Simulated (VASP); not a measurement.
# Lattice of MnCO3 (Rhodochrosite) across functionals and dispersion corrections, part 4 of 4

Which functional gives the lattice of MnCO3 (Rhodochrosite) as experiment finds it, and is a dearer one worth its cost? The start is a cell from a database of measured crystal structures.

VASP 6.6.1, plane waves and PAW; the level of theory is named at each step.

Still holding for the runs below: The magnetic state follows from one typed start and may not be the lowest. The valence top and the conduction bottom belong to opposite spins.

So far. Step 5 (Relaxation with r2SCAN + rVV10): It ends at 10.12 Å³/atom, -1.6 % from the start, with -0.09 GPa left. The conventional cell has a = 4.769 and c = 15.409 Å. Against plain r2SCAN, the dispersion term moves a by -0.2 % and c by -0.8 %. Step 6 (Relaxation with r2SCAN + D4): It ends at 10.15 Å³/atom, -1.3 % from the start, with -0.11 GPa left. The conventional cell has a = 4.771 and c = 15.448 Å. Against plain r2SCAN, the dispersion term moves a by -0.1 % and c by -0.6 %.

**7. Relaxation with PBEsol + D3(BJ)**

This step: PBEsol with D3(BJ), spin-polarised from a ferromagnetic start; plane waves and PAW (Mn_pv, C, O) (VASP 6.6.1).

D3 with Becke-Johnson damping keeps a finite attraction at short range.

INCAR reads:

```
SYSTEM = MnCO3
PREC = Accurate
ENCUT = 560
EDIFF = 1E-06
NELM = 100
ISMEAR = -1
SIGMA = 0.05
LREAL = .FALSE.
ALGO = Normal
GGA = PS
IVDW = 12
NBANDS = 55
ISPIN = 2
MAGMOM = 4 4 0 0 0 0 0 0 0 0
LASPH = .TRUE.
LMAXMIX = 4
LORBIT = 11
LWAVE = .FALSE.
LCHARG = .FALSE.
KPAR = 8
IBRION = 2
NSW = 60
ISIF = 3
EDIFFG = -0.01
```

POSCAR reads:

```
MnCO3
1.0
    2.3865000000      4.1335392522      0.0000000000
   -2.3865000000      4.1335392522      0.0000000000
    0.0000000000     -2.7556928348      5.2140000000
Mn C O
2 2 6
Direct
    0.0000000000      0.0000000000      0.0000000000
    0.5000000000      0.5000000000      0.5000000000
    0.2500000000      0.2500000000      0.7500000000
    0.7500000000      0.7500000000      0.2500000000
    0.5195000000      0.9805000000      0.7500000000
    0.2500000000      0.5195000000      0.7500000000
    0.9805000000      0.2500000000      0.7500000000
    0.4805000000      0.0195000000      0.2500000000
    0.7500000000      0.4805000000      0.2500000000
    0.0195000000      0.7500000000      0.2500000000
```

KPOINTS reads:

```
Automatic mesh
0
Gamma
6 6 6
0 0 0
```

PAW data sets: Mn_pv, C and O (PBE family, release 64).

Started as:

```console
$ mpirun -np 8 vasp_std
```

Log:

```text
[... set-up lines as in an earlier step ...]
 entering main loop
       N       E                     dE             d eps       ncg     rms          rms(c)
[... 16 cycles as in an earlier step ...]
   1 F= -.85338714E+02 E0= -.85338714E+02  d E =-.853387E+02  mag=    10.0000
[... from here on, the cycles between the ionic steps are left out ...]
   2 F= -.85276627E+02 E0= -.85276627E+02  d E =0.620869E-01  mag=    10.0000
   3 F= -.85371110E+02 E0= -.85371110E+02  d E =-.323963E-01  mag=    10.0000
   4 F= -.85403779E+02 E0= -.85403779E+02  d E =-.326685E-01  mag=    10.0000
   5 F= -.85405003E+02 E0= -.85405003E+02  d E =-.338925E-01  mag=    10.0000
   6 F= -.85404993E+02 E0= -.85404993E+02  d E =-.338829E-01  mag=    10.0000
   7 F= -.85405733E+02 E0= -.85405733E+02  d E =-.740293E-03  mag=    10.0000
   8 F= -.85406141E+02 E0= -.85406141E+02  d E =-.114847E-02  mag=    10.0000
   9 F= -.85406362E+02 E0= -.85406362E+02  d E =-.220081E-03  mag=    10.0000
  10 F= -.85406886E+02 E0= -.85406886E+02  d E =-.744497E-03  mag=    10.0000
  11 F= -.85407265E+02 E0= -.85407265E+02  d E =-.112342E-02  mag=    10.0000
  12 F= -.85407333E+02 E0= -.85407333E+02  d E =-.685413E-04  mag=    10.0000
  13 F= -.85407488E+02 E0= -.85407488E+02  d E =-.223469E-03  mag=    10.0000
  14 F= -.85407555E+02 E0= -.85407555E+02  d E =-.289994E-03  mag=    10.0000
  15 F= -.85407562E+02 E0= -.85407562E+02  d E =-.297466E-03  mag=    10.0000
  16 F= -.85407564E+02 E0= -.85407564E+02  d E =-.299300E-03  mag=    10.0000
  17 F= -.85407570E+02 E0= -.85407570E+02  d E =-.571753E-05  mag=    10.0000
 trial-energy change:   -0.000006  1 .order   -0.000007   -0.000020    0.000007
 step:   0.2496(harm=  0.2496)  dis= 0.00017  next Energy=   -85.407572 (dE=-0.755E-05)
 reached required accuracy - stopping structural energy minimisation
```

Elapsed: 5.5 min, on 8 MPI ranks of Intel Xeon 6975P-C (Granite Rapids), shared host; peak memory 4.5 GiB.

Parts of OUTCAR (step 7):

```text
 Edisp (eV)   -1.30880

 Edisp (eV)   -1.30883

  Total      -0.02633    -0.02633     0.00261     0.00000     0.00000     0.00000
  in kB      -0.42573    -0.42573     0.04226     0.00000     0.00000     0.00000
  external pressure =       -0.27 kB  Pullay stress =        0.00 kB

 POSITION                                       TOTAL-FORCE (eV/Angst)
 -----------------------------------------------------------------------------------
     -0.00000      0.00000      0.00000        -0.000000     -0.000000     -0.000000
      0.00000      2.74128      2.53782         0.000000     -0.000000     -0.000000
      0.00000      0.00000      3.80672        -0.000000     -0.000000      0.000000
      0.00000      5.48255      1.26891        -0.000000     -0.000000     -0.000000
     -1.07993      4.11192      3.80672        -0.003762     -0.000000     -0.000000
     -0.64704      1.12071      3.80672         0.001881     -0.003258      0.000000
      1.72697      2.99120      3.80672         0.001881      0.003258     -0.000000
      1.07993      1.37064      1.26891         0.003762     -0.000000      0.000000
      0.64704      4.36184      1.26891        -0.001881      0.003258     -0.000000
     -1.72697      2.49135      1.26891        -0.001881     -0.003258      0.000000
 -----------------------------------------------------------------------------------
    total drift:                                0.000000      0.000000     -0.000000

  FREE ENERGIE OF THE ION-ELECTRON SYSTEM (eV)
  ---------------------------------------------------
  free  energy   TOTEN  =       -85.4075698957 eV

  energy  without entropy=      -85.4075698565  energy(sigma->0) =      -85.40756988

 magnetization (x)
# of ion       s       p       d       tot
------------------------------------------
    1        0.023   0.024   4.448   4.494
    2        0.023   0.024   4.448   4.494
    3        0.006   0.037   0.000   0.042
    4        0.006   0.037   0.000   0.042
    5        0.010   0.050   0.000   0.060
    6        0.010   0.050   0.000   0.060
    7        0.010   0.050   0.000   0.060
    8        0.010   0.050   0.000   0.060
    9        0.010   0.050   0.000   0.060
   10        0.010   0.050   0.000   0.060
--------------------------------------------------
tot          0.114   0.424   8.896   9.433

[... 2 parts as in an earlier step ...]

[... 2 further parts left out ...]
[key lines of the parts left out:]
E-fermi :   5.8792
```

Spin moment in the PAW sphere by atom:

```csv
atom,spin moment in the PAW sphere (μB)
Mn1,4.49
Mn2,4.49
C3,0.04
C4,0.04
O5,0.06
O6,0.06
O7,0.06
O8,0.06
O9,0.06
O10,0.06
```

It ends at 9.909 Å³/atom, -3.7 % from the start, with -0.03 GPa left. The conventional cell has a = 4.748 and c = 15.227 Å. Against plain PBEsol, the dispersion term moves a by -0.3 % and c by -1.3 %.

**8. Relaxation with optB86b-vdW**

This step: optB86b-vdW, spin-polarised from a ferromagnetic start; plane waves and PAW (Mn_pv, C, O) (VASP 6.6.1).

optB86b-vdW pairs nonlocal correlation with a less repulsive exchange of B86b form.

INCAR, as its differences from that of step 7:

```diff
@@ -9,4 +9,8 @@
 ALGO = Normal
-GGA = PS
-IVDW = 12
+GGA = MK
+AGGAC = 0
+LUSE_VDW = .TRUE.
+PARAM1 = 0.1234
+PARAM2 = 1
+LASPH = .TRUE.
 NBANDS = 55
@@ -14,3 +18,2 @@
 MAGMOM = 4 4 0 0 0 0 0 0 0 0
-LASPH = .TRUE.
 LMAXMIX = 4
```

POSCAR is that of step 7.

KPOINTS is that of step 7.

Started as:

```console
$ mpirun -np 8 vasp_std
```

Log:

```text
[banner, memory and clock lines left out]
running    8 mpi-ranks, on    1 nodes
[...]
[... a notice as in an earlier step ...]

 [... a notice as in an earlier step ...]

 [... a notice as in an earlier step ...]

 LDA part: xc-table for (Slater+PW92), standard interpolation
 POSCAR, INCAR and KPOINTS ok, starting setup
[...]
entering main loop
       N       E                     dE             d eps       ncg     rms          rms(c)
DAV:   1     0.832138641213E+03    0.83214E+03   -0.38054E+04  7200   0.147E+03
DAV:   2     0.136012983045E+02   -0.81854E+03   -0.75657E+03  7124   0.428E+02
DAV:   3    -0.682663932121E+02   -0.81868E+02   -0.79631E+02  8101   0.148E+02
DAV:   4    -0.701472298813E+02   -0.18808E+01   -0.18600E+01  8360   0.230E+01
[...]
DAV:  14    -0.622690331082E+02   -0.20556E-04   -0.10099E-05  7923   0.160E-02    0.969E-03
DAV:  15    -0.622690366895E+02   -0.35813E-05   -0.23301E-06  7133   0.670E-03    0.298E-03
DAV:  16    -0.622690360479E+02    0.64165E-06   -0.16570E-07  5181   0.223E-03
   1 F= -.62269036E+02 E0= -.62269036E+02  d E =-.622690E+02  mag=    10.0000
[... from here on, the cycles between the ionic steps are left out ...]
   2 F= -.61917534E+02 E0= -.61917534E+02  d E =0.351502E+00  mag=    10.0000
   3 F= -.62304410E+02 E0= -.62304410E+02  d E =-.353739E-01  mag=    10.0000
   4 F= -.62304447E+02 E0= -.62304447E+02  d E =-.354105E-01  mag=    10.0000
   5 F= -.62308511E+02 E0= -.62308511E+02  d E =-.406480E-02  mag=    10.0000
   6 F= -.62309154E+02 E0= -.62309154E+02  d E =-.470773E-02  mag=    10.0000
   7 F= -.62309604E+02 E0= -.62309604E+02  d E =-.449333E-03  mag=    10.0000
   8 F= -.62310187E+02 E0= -.62310187E+02  d E =-.103292E-02  mag=    10.0000
   9 F= -.62310347E+02 E0= -.62310347E+02  d E =-.159900E-03  mag=    10.0000
  10 F= -.62310364E+02 E0= -.62310364E+02  d E =-.176889E-03  mag=    10.0000
[...]
reached required accuracy - stopping structural energy minimisation
```

Elapsed: 16 min, on 8 MPI ranks; peak memory 7.3 GiB.

OUTCAR, selected parts (step 8):

```text
  Total        0.0157834      0.0157834      0.0019050      0.0000000      0.0000000      0.0000000
  in kB        0.2477243      0.2477243      0.0298993      0.0000000      0.0000000      0.0000000
  external PRESSURE =       0.1751160 kB  Pullay stress =       0.0000000 kB

 POSITION                                       TOTAL-FORCE (eV/Angst)
 -----------------------------------------------------------------------------------
     -2.39329      4.14530     -0.00000        -0.000000     -0.000000      0.000000
      0.00000      2.76354      2.57236        -0.000000     -0.000000      0.000000
      0.00000      0.00000      3.85854        -0.000000     -0.000000     -0.000000
      0.00000      5.52707      1.28618        -0.000000     -0.000000     -0.000000
     -1.09365      4.14530      3.85854         0.001236     -0.000000     -0.000000
     -0.64982      1.12552      3.85854        -0.000618      0.001070     -0.000000
      1.74347      3.01978      3.85854        -0.000618     -0.001070      0.000000
      1.09365      1.38177      1.28618        -0.001236     -0.000000      0.000000
      0.64982      4.40155      1.28618         0.000618     -0.001070      0.000000
     -1.74347      2.50729      1.28618         0.000618      0.001070     -0.000000
 -----------------------------------------------------------------------------------
    total drift:                               -0.000000      0.000000      0.000000

  FREE ENERGIE OF THE ION-ELECTRON SYSTEM (eV)
  ---------------------------------------------------
  free  energy   TOTEN  =       -62.3103640734 eV

  energy  without entropy=      -62.3103640546  energy(sigma->0) =      -62.31036406

 magnetization (x)
# of ion       s       p       d       tot
------------------------------------------
    1        0.021   0.021   4.466   4.508
    2        0.021   0.021   4.466   4.508
    3        0.005   0.033   0.000   0.038
    4        0.005   0.033   0.000   0.038
    5        0.009   0.049   0.000   0.058
    6        0.009   0.049   0.000   0.058
    7        0.009   0.049   0.000   0.058
    8        0.009   0.049   0.000   0.058
    9        0.009   0.049   0.000   0.058
   10        0.009   0.049   0.000   0.058
--------------------------------------------------
tot          0.107   0.404   8.933   9.443

[... 2 parts as in an earlier step ...]

[... 2 further parts left out ...]
[key lines of the parts left out:]
E-fermi :   5.4646
```

It ends at 10.21 Å³/atom, -0.8 % from the start, with 0.02 GPa left. The conventional cell has a = 4.787 and c = 15.434 Å.

**9. Relaxation with vdW-DF-cx**

This step: vdW-DF-cx, spin-polarised from a ferromagnetic start; plane waves and PAW (Mn_pv, C, O) (VASP 6.6.1).

vdW-DF-cx takes its exchange from the same plasmon model as its correlation.

INCAR, as its differences from that of step 8:

```diff
@@ -9,7 +9,5 @@
 ALGO = Normal
-GGA = MK
+GGA = CX
 AGGAC = 0
 LUSE_VDW = .TRUE.
-PARAM1 = 0.1234
-PARAM2 = 1
 LASPH = .TRUE.
```

POSCAR is that of step 8.

KPOINTS is that of step 8.

Started as:

```console
$ mpirun -np 8 vasp_std
```

Log:

```text
[... set-up lines as in an earlier step ...]
 entering main loop
       N       E                     dE             d eps       ncg     rms          rms(c)
DAV:   1     0.830926446828E+03    0.83093E+03   -0.38012E+04  7200   0.147E+03
DAV:   2     0.135518662916E+02   -0.81737E+03   -0.75539E+03  7139   0.427E+02
DAV:   3    -0.680630456309E+02   -0.81615E+02   -0.79378E+02  8101   0.148E+02
DAV:   4    -0.699335269433E+02   -0.18705E+01   -0.18516E+01  8336   0.229E+01
[...]
DAV:  14    -0.624897266166E+02   -0.28395E-04   -0.16271E-05  7961   0.191E-02    0.112E-02
DAV:  15    -0.624897310258E+02   -0.44092E-05   -0.42095E-06  7269   0.900E-03    0.318E-03
DAV:  16    -0.624897305480E+02    0.47780E-06   -0.34296E-07  5539   0.344E-03
   1 F= -.62489731E+02 E0= -.62489731E+02  d E =-.624897E+02  mag=    10.0000
[... from here on, the cycles between the ionic steps are left out ...]
   2 F= -.62162917E+02 E0= -.62162917E+02  d E =0.326813E+00  mag=    10.0000
   3 F= -.62524733E+02 E0= -.62524733E+02  d E =-.350026E-01  mag=    10.0000
   4 F= -.62524761E+02 E0= -.62524761E+02  d E =-.350308E-01  mag=    10.0000
   5 F= -.62532580E+02 E0= -.62532580E+02  d E =-.781825E-02  mag=    10.0000
   6 F= -.62533563E+02 E0= -.62533563E+02  d E =-.880190E-02  mag=    10.0000
   7 F= -.62534045E+02 E0= -.62534045E+02  d E =-.482028E-03  mag=    10.0000
   8 F= -.62534682E+02 E0= -.62534682E+02  d E =-.111887E-02  mag=    10.0000
   9 F= -.62534857E+02 E0= -.62534857E+02  d E =-.175205E-03  mag=    10.0000
  10 F= -.62534954E+02 E0= -.62534954E+02  d E =-.272215E-03  mag=    10.0000
[...]
reached required accuracy - stopping structural energy minimisation
```

Wall time 16 min (8 MPI ranks); peak memory 7.4 GiB; 2 h of CPU time.

OUTCAR, selected parts (step 9):

```text
  Total        0.0357481      0.0357481      0.0060613      0.0000000      0.0000000      0.0000000
  in kB        0.5644737      0.5644737      0.0957102      0.0000000      0.0000000      0.0000000
  external PRESSURE =       0.4082192 kB  Pullay stress =       0.0000000 kB

 POSITION                                       TOTAL-FORCE (eV/Angst)
 -----------------------------------------------------------------------------------
     -0.00000      0.00000      0.00000        -0.000000     -0.000000      0.000000
      0.00000      2.75877      2.56572        -0.000000      0.000000      0.000000
      0.00000     -0.00000      3.84858        -0.000000      0.000000     -0.000000
      0.00000      5.51753      1.28286        -0.000000      0.000000      0.000000
     -1.08992      4.13815      3.84858         0.001528     -0.000000     -0.000000
     -0.64962      1.12518      3.84858        -0.000764      0.001324      0.000000
      1.73954      3.01297      3.84858        -0.000764     -0.001324     -0.000000
      1.08992      1.37938      1.28286        -0.001528     -0.000000      0.000000
      0.64962      4.39235      1.28286         0.000764     -0.001324     -0.000000
     -1.73954      2.50456      1.28286         0.000764      0.001324      0.000000
 -----------------------------------------------------------------------------------
    total drift:                                0.000000      0.000000     -0.000000

  FREE ENERGIE OF THE ION-ELECTRON SYSTEM (eV)
  ---------------------------------------------------
  free  energy   TOTEN  =       -62.5349542901 eV

  energy  without entropy=      -62.5349542767  energy(sigma->0) =      -62.53495428

 magnetization (x)
# of ion       s       p       d       tot
------------------------------------------
    1        0.022   0.022   4.465   4.509
    2        0.022   0.022   4.465   4.509
    3        0.005   0.033   0.000   0.039
    4        0.005   0.033   0.000   0.039
    5        0.009   0.046   0.000   0.055
    6        0.009   0.046   0.000   0.055
    7        0.009   0.046   0.000   0.055
    8        0.009   0.046   0.000   0.055
    9        0.009   0.046   0.000   0.055
   10        0.009   0.046   0.000   0.055
--------------------------------------------------
tot          0.106   0.390   8.930   9.426

[... 2 parts as in an earlier step ...]

[... 2 further parts left out ...]
[key lines of the parts left out:]
E-fermi :   5.5933
```

It ends at 10.15 Å³/atom, -1.4 % from the start, with 0.04 GPa left. The conventional cell has a = 4.778 and c = 15.394 Å.

**10. The cells as a table**

This step: relaxed cells at several levels; plane waves and PAW (VASP 6.6.1).

This step runs nothing: it gathers the runs above.

Lengths are those of the conventional cell; cost is the wall time of each run, as given at its step, times its ranks, without the set-up around it. Results by level, by row:

```csv
level,volume (Å³/atom),change from the start (%),a (Å),c (Å),largest site moment (μB),cost (core minutes)
LDA,9.63,-6.4,4.713,15.01,4.444,33.9
PBEsol,10.1,-1.8,4.763,15.43,4.503,37.3
r2SCAN,10.24,-0.5,4.778,15.54,4.583,119
r2SCAN + rVV10,10.12,-1.6,4.769,15.41,4.576,231
r2SCAN + D4,10.15,-1.3,4.771,15.45,4.58,93.3
PBEsol + D3(BJ),9.91,-3.7,4.748,15.23,4.494,43.9
optB86b-vdW,10.21,-0.8,4.787,15.43,4.508,128
vdW-DF-cx,10.15,-1.4,4.778,15.39,4.509,125
```

**11. Summary of results**

* volume, LDA: 9.625 Å³/atom
* volume, PBEsol: 10.10 Å³/atom
* volume, r2SCAN: 10.24 Å³/atom
* volume, r2SCAN + rVV10: 10.12 Å³/atom
* volume, r2SCAN + D4: 10.15 Å³/atom
* volume, PBEsol + D3(BJ): 9.909 Å³/atom
* volume, optB86b-vdW: 10.21 Å³/atom
* volume, vdW-DF-cx: 10.15 Å³/atom

In words: For MnCO3 (Rhodochrosite) the levels give volumes between 9.625 Å³/atom (LDA) and 10.24 Å³/atom (r2SCAN), a spread of 6.4 %, while the cost of the finished runs spans a factor of 6.8. Against the volume of the start, a cell from experiment, r2SCAN comes nearest (-0.5 %) and LDA lies farthest (-6.4 %); thermal expansion is in that cell alone. Within 2 % of it: PBEsol, r2SCAN, r2SCAN + rVV10, r2SCAN + D4, optB86b-vdW and vdW-DF-cx. The costs hold the number of ionic steps as well as the price of the functional. Against the listed lengths the levels give a from -1.3 % to +0.3 % and c from -4.0 % to -0.7 %. Adding rVV10 to r2SCAN changes the volume by -1.2 % (a by -0.2 % and c by -0.8 %). Adding D4 to r2SCAN changes the volume by -0.9 % (a by -0.1 % and c by -0.6 %). Adding D3(BJ) to PBEsol changes the volume by -1.9 % (a by -0.3 % and c by -1.3 %). Within 0.02 Å all end in space group R-3c; the runs can't lower the symmetry of the start. Only the typed magnetic starts were tried, so the magnetic ground state may differ and with it the other results. Each is a single relaxation on the plane waves of the start cell, so larger changes of volume carry a basis-set error that was not tested here. Zero-point and thermal expansion are not included.

[Lines on the potential files, build, host, timing and source positions are cut from VASP's logs without a mark.]

[Logs are printed without paths, hosts, clocks, repeated set-up lines and the standing remarks that a program may print on its own settings, such as how far it seeks lower states.]

[Hosts, paths, dates, database ids (printed as entryN), source tags and the programs' standing remarks are cut or masked in the printed files.]

[A measured line is paired with the nearest computed mode of its activity, which favours agreement.]

[In band tables of VASP the shares of atoms and orbitals are scaled to a sum of 1 inside the atoms' spheres.]
